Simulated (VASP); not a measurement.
Here is a VASP 6.6.1 calculation.

File INCAR:

```
ALGO = Normal
EDIFF = 1E-6
ENCUT = 520
GGA = PS
ISIF = 2
ISMEAR = 0
LASPH = T
LCHARG = F
LREAL = F
LWAVE = F
NBANDS = 28
NELM = 60
PREC = Accurate
SIGMA = 0.05
```

The input KPOINTS:

```
k-points
0
Gamma
  6 6 6
```

POSCAR

```
CsSrF3
1.0
    4.7870632450      0.0000000000      0.0000000000
    0.0000000000      4.7870632450      0.0000000000
    0.0000000000      0.0000000000      4.7632470100
Cs Sr F
1 1 3
Direct
    0.0000000000      0.0000000000      0.0000000000
    0.5000000000      0.5000000000      0.5000000000
    0.0000000000      0.5000000000      0.5000000000
    0.5000000000      0.0000000000      0.5000000000
    0.5000000000      0.5000000000      0.0000000000
```

Potentials or basis: VASP PAW PBE potentials, release 64 (Cs_sv, Sr_sv, F).

The run is started by

```sh
$ cat potpaw_PBE.64/Cs_sv/POTCAR potpaw_PBE.64/Sr_sv/POTCAR potpaw_PBE.64/F/POTCAR > POTCAR
$ mpirun -np 1 vasp_std > vasp.out
```

Question: Estimate the pressure.

Answer: -0.9 GPa.

Question: Estimate the band gap on the k mesh.

Answer: 6.18 eV.

Stress tensor (GPa, compression positive):
```
-1.04  0.00  0.00
 0.00 -1.04  0.00
 0.00  0.00 -0.67
```

Caveat: the cell differs from its parent crystal (strain +0.0050 x Voigt [1, 1, 0, 0, 0, 0]); the PAW data sets were made with another functional, which shifts forces and pressure a little; spin-orbit coupling is left out, which moves the levels of the heavy elements. A k mesh can miss the band edges.

Timing: the PBEsol single point behind this (5 atoms in its input) took 76 s of wall time on one MPI rank of Intel Xeon Platinum 8488C (Sapphire Rapids). The host was shared, so the time is rough.
